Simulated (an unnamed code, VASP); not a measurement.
**MgHgO2 in two plane-wave programs**

One calculation is typed for both programs; each brings its own data sets and cutoff. How far apart do they land? The cell is invented: As first built, before any earlier steps moved the atoms: it takes the BaSrO2 structure with some of its atoms replaced by other elements, volume scaled by an estimate. It may not be a known or stable phase. The cell is taken from a series of runs on this material, whose earlier steps may have relaxed or scaled it; both programs get it as it stands.

Program: the unnamed code. Level of theory: plane waves, with VASP 6.6.1 beside it; electric field gradients at PBE. Results are calculated unless marked as measured.

**1. Starting point**

It takes space group P4/mmm (No. 123, tetragonal). The conventional cell has a = 3.329 Å, b = 3.329 Å, c = 4.668 Å, α = 90.00°, β = 90.00°, γ = 90.00°. Nearest to Hg lie 6 O at 2.33 to 2.35 Å. Mg has 6 O at 2.33 to 2.35 Å nearest. Nearest to O lie 2 Mg at 2.33 Å and 4 Hg at 2.35 Å. Nearest to O lie 2 Hg at 2.33 Å and 4 Mg at 2.35 Å. As first built, before any earlier steps moved the atoms: sites of the BaSrO2 structure (space group 123) filled with other elements, volume scaled by an estimate. Farther neighbours and most contacts between anions are not listed.

**2. The unnamed code: electric field gradients, PBE**

The unnamed code runs on its default PAW (the set named soft_2) files.

Field gradients test the density near the nuclei, where the PAW reconstruction matters most.

Input file input.yaml:

```yaml
crystal:
  lattice:
    - [3.3285917609, 0.0, 0.0]
    - [0.0, 3.3285917609, 0.0]
    - [0.0, 0.0, 4.6680477261]
  atoms:
    - { symbol: Hg, position: [0.0, 0.0, 0.0] }
    - { symbol: Mg, position: [0.5, 0.5, 0.5] }
    - { symbol: O, position: [0.5, 0.5, 0.0] }
    - { symbol: O, position: [0.0, 0.0, 0.5] }
hamiltonian:
  xc: pbe
  pseudopotentials: { kind: paw }
kpoints:
  mp_grid: { grid: [8, 8, 6] }
scf:
  occupations: { method: gaussian, width: 0.05 }
  n_extra_bands: 5
output:
  forces: true
  stress: true
  eigenvalues: true
  efg: {}
```

Started as:

```
$ dft run input.yaml --threads 2 --pin off --max-ram 4608MiB --backend cpu --events-out ev --progress --plain --runs-dir out
```

Numbers of over 12 decimals in the logs are rounded to 6 here.

Output:

```text
scf.n_extra_bands = 5 over 21 filled bands (N_el = 42.0): the run solves 26 bands
Hg: output.efg is read without spin–orbit coupling, which moves field gradients at and beside such atoms by some per cent and up to a factor of two; PAW files take it under magnetization.noncollinear and magnetization.spin_orbit
Engine: dft, aarch64-unknown-linux-gnu
Pseudopotentials: kind: paw
Pseudopotential: Hg, paw, valence charge 20, recommended cutoff 420 eV (normal), Hg.paw
Pseudopotential: Mg, paw, valence charge 10, recommended cutoff 420 eV (normal), Mg.paw
Pseudopotential: O, paw, valence charge 6, recommended cutoff 420 eV (normal), O.paw
Functional definition: PBE
  parameter kappa = 0.804
  parameter beta = 0.066725
  exchange = pbe_x(kappa = kappa, mu = beta*pi^2/3)
  correlation = pbe_c(beta = beta)
Crystal: 4 atoms, lattice volume = 51.720 Å³
Basis set: ecut = 420 eV, 1023 PW (Γ), exchange–correlation on 48×48×64 points (8 copies of the dense FFT grid, shifted against one another)
Bands: 26, of which v1, the nominal top of the filled ones, is band 21 counted from 1 (20 counted from 0)
Symmetry: 16 space group operations
Space group: P4/mmm (ITA 123), of the structure as read, at distance tolerance 3.7e-5 Å
k-points: 60 of 384
Non-local potential: Hg, projectors of the file, l = 0: 3, l = 1: 2, l = 2: 2, l = 3: 1
Non-local potential: Mg, projectors of the file, l = 0: 3, l = 1: 2, l = 2: 1
Non-local potential: O, projectors of the file, l = 0: 2, l = 1: 2, l = 2: 1
PAW form: soft (Blöchl's): semilocal exchange-correlation on the pseudo side does not see the compensation charge
PAW one-centre angular grid: Hg, 590 points (default); XC on 64 Gauss nodes
PAW one-centre angular grid: Mg, 110 points (default); XC on 64 Gauss nodes
PAW one-centre angular grid: O, 110 points (default); XC on 64 Gauss nodes
Initial density: superposition of atomic densities (neutral atoms: chi_scale 0, normalization atom), corrected by the library's trained network
Initial wavefunctions: pseudopotential atomic-orbital guess
Functional: x = pbe(κ = 0.804, μ = 0.219515), c = pbe(β = 0.066725)
SCF iter   1: F=—  HF=-16871.948442 eV  |F-HF|=—  |Δ(HF+E_count)|=         —  Δρ=2.35e-3  dr2=4.57e-3  ethr=1.77e-3  ⟨swp⟩=5.7  Hψ=6068  notcnv=0
preconditioner: auto → Kerker (q_TF=auto, 2.635 Å⁻¹)  [metal: Δε(μ)=0.006 eV  Ē_g=12.813 eV  σ=0.050 eV  W_gap=0.07  n_scr=14 (ndim 8)  ℏωp=26.3 eV  f_vac=0.000  D(μ)=1.30/eV (n_scr^D=6)]
SCF iter   2: F=—  HF=-16871.950346 eV  |F-HF|=—  |Δ(HF+E_count)|=   1.90e-3  Δρ=1.43e-3  dr2=2.35e-3  ethr=1.09e-5  ⟨swp⟩=2.1  Hψ=2738  notcnv=0
SCF iter   3: F=—  HF=-16871.949875 eV  |F-HF|=—  |Δ(HF+E_count)|=   4.71e-4  Δρ=4.89e-4  dr2=4.32e-4  ethr=5.60e-6  ⟨swp⟩=1.5  Hψ=1583  notcnv=0
SCF iter   4: F=—  HF=-16871.949715 eV  |F-HF|=—  |Δ(HF+E_count)|=   1.61e-4  Δρ=2.56e-4  dr2=8.37e-5  ethr=1.03e-6  ⟨swp⟩=2.1  Hψ=1855  notcnv=0
SCF iter   5: F=—  HF=-16871.949887 eV  |F-HF|=—  |Δ(HF+E_count)|=   1.73e-4  Δρ=9.52e-5  dr2=4.70e-6  ethr=1.99e-7  ⟨swp⟩=2.0  Hψ=2149  notcnv=0  defer=1
SCF iter   6: F=—  HF=-16871.949887 eV  |F-HF|=—  |Δ(HF+E_count)|=   7.25e-8  Δρ=2.66e-5  dr2=3.96e-7  ethr=1.12e-8  ⟨swp⟩=2.2  Hψ=1937  notcnv=0  defer=1
SCF iter   7: F=-16871.949887 eV  HF=-16871.949887 eV  |F-HF|=3.14e-9  |Δ(HF+E_count)|=   1.92e-8  Δρ=4.94e-6  dr2=1.37e-8  ethr=2.38e-10  ⟨swp⟩=7.5  Hψ=6453  notcnv=0
SCF 1 converged in 7 iterations: F = -16871.949887 eV  dr2 = 1.37e-8
  greatest PAW one-centre occupation: 1.000 electrons in one spin orbital (limit 2), on the Hg atom at site 0 (counted from 0), in its partial waves of l = 0
SCF converged after 7 iterations
Free energy (F): -16871.949887 eV
Harris-Foulkes:  -16871.949887 eV  (|F-HF|=3.14e-9)
Internal energy: -16871.948488 eV  (E = F + TS)
E sigma→0 (E₀):  -16871.949188 eV
Entropy (-TS):   -0.001399 eV (-0.350 meV/atom)
Fermi energy:    11.189576 eV
--- Per-component energies (eV) ---
  E_band       = -704.440709
  E_kinetic    = 1027.595790
  E_local      = -4569.212787  (includes V_loc(G=0)·N_el)
  E_nonlocal   = 266.353370
  E_hartree    = 1799.459063
  E_xc         = -396.675070
  E_vxc        = -487.698057  (∫ρ·V_xc dr)
  E_paw        = -10552.976218  (= ΣΔE_a)
  E_vpaw       = -540.401760  (= ΣTr[D̂ρ^β])
  E_aug_tail   = 0.005818  (compensation charges beyond the density's cutoff)
  E_ewald      = -4446.498455
  E_smearing   = -0.001399  (= −TS)
  E_closure    = 0.000000  (closes the sum)
  Σ components = -16871.949887   (vs F -16871.949887, Δ=0.00e0)
--- Forces (eV/Å), atoms counted from 1 ---
  atom   1  Hg     0.00000000     0.00000000     0.00000000
  atom   2  Mg     0.00000000     0.00000000     0.00000000
  atom   3  O      0.00000000     0.00000000     0.00000000
  atom   4  O     -0.00000000    -0.00000000     0.00000000
  max |Σ_I F_I| component: 6.00e-29 eV/Å
--- Stress (GPa, compression-positive) ---
       -0.469751       0.000000       0.000000
        0.000000      -0.469751       0.000000
        0.000000       0.000000      -0.549962
  P = ⅓ Tr σ = -0.4965 GPa (-4.965 kbar)
--- PAW observables at the nuclei: V_zz in 10²¹ V/m², potentials from the cell's mean, atoms counted from 1 ---
  atom   1  Hg V_zz =    -0.980547   η = 0.0000   by run symmetry: allowed
            electrostatic potential = -16791.756839 V   contact ρ = none
  atom   2  Mg V_zz =    -0.088489   η = 0.0000   by run symmetry: allowed
            electrostatic potential = -1105.765829 V   contact ρ = none
  atom   3  O  V_zz =    -3.983832   η = 0.0000   by run symmetry: allowed
            electrostatic potential = -626.709688 V   contact ρ = none
  atom   4  O  V_zz =    +4.696687   η = 0.0000   by run symmetry: allowed
            electrostatic potential = -626.621242 V   contact ρ = none
--- Band table (eV; the first three rows and the last of 60) ---
  k-point 0: bands = [... 17 lower, 7.9561, 8.8926, 8.9498, 8.9498, 9.4335, 14.7407, 18.9974, 19.4232, ... 1 higher]
  k-point 1: bands = [... 17 lower, 8.0461, 8.1567, 8.9636, 8.9636, 10.7101, 14.8599, 19.0398, 19.3662, ... 1 higher]
  k-point 2: bands = [... 17 lower, 8.2080, 8.2080, 8.9989, 8.9989, 12.4242, 14.8395, 19.2537, 19.5696, ... 1 higher]
  k-point 59: bands = [... 17 lower, 7.7203, 7.9756, 7.9756, 8.7971, 15.0136, 17.8010, 18.2940, 18.2940, ... 1 higher]
```

Run time: 2.8 s. Hardware: 2 threads of Arm Neoverse V1, shared host; peak memory 0.41 GiB.

In the SCF lines HF is the Harris–Foulkes energy and dr2 the Hartree energy of the density residual, in eV; the loop may stop once dr2 is under the threshold and the program's other checks hold. Hψ counts applications of the Hamiltonian.

The run ends at a pressure of -0.50 GPa.

**3. VASP: electric field gradients, PBE**

The same cell, functional, mesh and smearing now go to VASP, with its own data sets and cutoff.

Lines of VASP's logs that name or quote its potential files are left out.

Input file INCAR:

```
SYSTEM = MgHgO2
PREC = Accurate
ENCUT = 690
EDIFF = 1E-06
NELM = 100
ISMEAR = 0
SIGMA = 0.05
LREAL = .FALSE.
ALGO = Normal
GGA = PE
NBANDS = 27
LORBIT = 11
LWAVE = .FALSE.
LCHARG = .FALSE.
KPAR = 2
ISIF = 2
LEFG = .TRUE.
LASPH = .TRUE.
```

Input file POSCAR:

```
MgHgO2
1.0
    3.3285917609      0.0000000000      0.0000000000
    0.0000000000      3.3285917609      0.0000000000
    0.0000000000      0.0000000000      4.6680477261
Hg Mg O
1 1 2
Direct
    0.0000000000      0.0000000000      0.0000000000
    0.5000000000      0.5000000000      0.5000000000
    0.5000000000      0.5000000000      0.0000000000
    0.0000000000      0.0000000000      0.5000000000
```

Input file KPOINTS:

```
Automatic mesh
0
Gamma
8 8 6
0 0 0
```

PAW data sets: Hg_sv_GW, Mg_sv_GW and O_GW (PBE family, release 64).

Started as:

```
$ mpirun -np 2 vasp_std
```

Output:

```text
[banner, memory and clock lines left out]
running    2 mpi-ranks, on    1 nodes
 distrk:  each k-point on    1 cores,    2 groups
 distr:  one band on    1 cores,    1 groups

 POSCAR found type information on POSCAR HgMgO
 POSCAR found :  3 types and       4 ions
 LDA part: xc-table for (Slater+PW92), standard interpolation
 POSCAR, INCAR and KPOINTS ok, starting setup
 FFT: planning ... GRIDC
 FFT: planning ... GRID_SOFT
 FFT: planning ... GRID
 WAVECAR not read
 entering main loop
       N       E                     dE             d eps       ncg     rms          rms(c)
DAV:   1     0.896526154574E+03    0.89653E+03   -0.27950E+04  3710   0.332E+03
DAV:   2     0.101584992875E+03   -0.79494E+03   -0.76427E+03  3624   0.113E+03
DAV:   3    -0.233989394334E+02   -0.12498E+03   -0.12048E+03  4729   0.435E+02
DAV:   4    -0.357158947130E+02   -0.12317E+02   -0.12255E+02  5032   0.147E+02
DAV:   5    -0.364849614956E+02   -0.76907E+00   -0.76851E+00  4807   0.326E+01    0.286E+01
DAV:   6    -0.311982365617E+02    0.52867E+01   -0.22472E+01  5344   0.703E+01    0.250E+01
DAV:   7    -0.308637564964E+02    0.33448E+00   -0.26629E+00  4659   0.216E+01    0.176E+01
DAV:   8    -0.307816919709E+02    0.82065E-01   -0.21808E+00  4826   0.159E+01    0.328E+00
DAV:   9    -0.306315441782E+02    0.15015E+00   -0.98463E-01  5201   0.123E+01    0.172E+00
DAV:  10    -0.306341106890E+02   -0.25665E-02   -0.82801E-02  4441   0.337E+00    0.152E+00
DAV:  11    -0.306321970928E+02    0.19136E-02   -0.11019E-02  5440   0.142E+00    0.205E-01
DAV:  12    -0.306322751111E+02   -0.78018E-04   -0.12532E-03  4491   0.410E-01    0.202E-01
DAV:  13    -0.306322098804E+02    0.65231E-04   -0.26411E-04  5167   0.207E-01    0.295E-02
DAV:  14    -0.306322115149E+02   -0.16345E-05   -0.29389E-05  4705   0.663E-02    0.639E-03
DAV:  15    -0.306322110481E+02    0.46677E-06   -0.17807E-06  2522   0.211E-02
ion   1
     0.0000000     0.0000000     0.0000000    -0.1262140     0.0000000     0.0000000
     0.0000680     0.0000000     0.0000000    -0.1262140     0.0000000     0.0000000
     0.0000937     0.0000000     0.0000000    -0.1262140     0.0000000     0.0000000
     0.0001290     0.0000000     0.0000000    -0.1262140     0.0000000     0.0000000
     0.0001777     0.0000000     0.0000000    -0.1262140     0.0000000     0.0000000

     0.0000000     0.0000000     0.0000000    11.7714476     0.0000000     0.0000000
     0.0000680     0.0000000     0.0000000    11.7255830     0.0000000     0.0000000
     0.0000937     0.0000000     0.0000000    11.7034406     0.0000000     0.0000000
     0.0001290     0.0000000     0.0000000    11.6695198     0.0000000     0.0000000
     0.0001777     0.0000000     0.0000000    11.6177824     0.0000000     0.0000000

ion   2
     0.0000000     0.0000000     0.0000000     0.0466655     0.0000000     0.0000000
     0.0000337     0.0000000     0.0000000     0.0466655     0.0000000     0.0000000
     0.0000464     0.0000000     0.0000000     0.0466655     0.0000000     0.0000000
     0.0000638     0.0000000     0.0000000     0.0466655     0.0000000     0.0000000
     0.0000879     0.0000000     0.0000000     0.0466655     0.0000000     0.0000000

     0.0000000     0.0000000     0.0000000     0.6606796     0.0000000     0.0000000
     0.0000337     0.0000000     0.0000000     0.6606789     0.0000000     0.0000000
     0.0000464     0.0000000     0.0000000     0.6606785     0.0000000     0.0000000
     0.0000638     0.0000000     0.0000000     0.6606777     0.0000000     0.0000000
     0.0000879     0.0000000     0.0000000     0.6606765     0.0000000     0.0000000

ion   3
     0.0000000     0.0000000    -0.0000000    12.0773099    -0.0000000    -0.0000000
     0.0000293     0.0000000    -0.0000000    12.0773098    -0.0000000    -0.0000000
     0.0000403     0.0000000    -0.0000000    12.0773098    -0.0000000    -0.0000000
     0.0000555     0.0000000    -0.0000000    12.0773096    -0.0000000    -0.0000000
     0.0000765     0.0000000    -0.0000000    12.0773093    -0.0000000    -0.0000000

     0.0000000     0.0000000    -0.0000000    32.6263283    -0.0000000    -0.0000000
     0.0000293     0.0000000    -0.0000000    32.6263205    -0.0000000    -0.0000000
     0.0000403     0.0000000    -0.0000000    32.6263153    -0.0000000    -0.0000000
     0.0000555     0.0000000    -0.0000000    32.6263064    -0.0000000    -0.0000000
     0.0000765     0.0000000    -0.0000000    32.6262915    -0.0000000    -0.0000000

ion   4
     0.0000000    -0.0000000     0.0000000   -13.9797201     0.0000000    -0.0000000
     0.0000293    -0.0000000     0.0000000   -13.9797200     0.0000000    -0.0000000
     0.0000403    -0.0000000     0.0000000   -13.9797199     0.0000000    -0.0000000
     0.0000555    -0.0000000     0.0000000   -13.9797197     0.0000000    -0.0000000
     0.0000765    -0.0000000     0.0000000   -13.9797194     0.0000000    -0.0000000

     0.0000000    -0.0000000     0.0000000   -38.3385378     0.0000000    -0.0000000
     0.0000293    -0.0000000     0.0000000   -38.3385285     0.0000000    -0.0000000
     0.0000403    -0.0000000     0.0000000   -38.3385223     0.0000000    -0.0000000
     0.0000555    -0.0000000     0.0000000   -38.3385118     0.0000000    -0.0000000
     0.0000765    -0.0000000     0.0000000   -38.3384941     0.0000000    -0.0000000

   1 F= -.30632211E+02 E0= -.30631513E+02  d E =-.139574E-02
```

Hardware: 2 MPI ranks of AMD EPYC 9R45 (Zen 5), shared host.

(Part 1 of 2 ends here.)

[Lines on the potential files, build, host, timing and source positions are cut from VASP's logs without a mark.]

[Logs are printed without paths, hosts, clocks, repeated set-up lines and the standing remarks that a program may print on its own settings, such as how far it seeks lower states.]

[Hosts, paths, dates, database ids (printed as entryN), source tags and the programs' standing remarks are cut or masked in the printed files.]
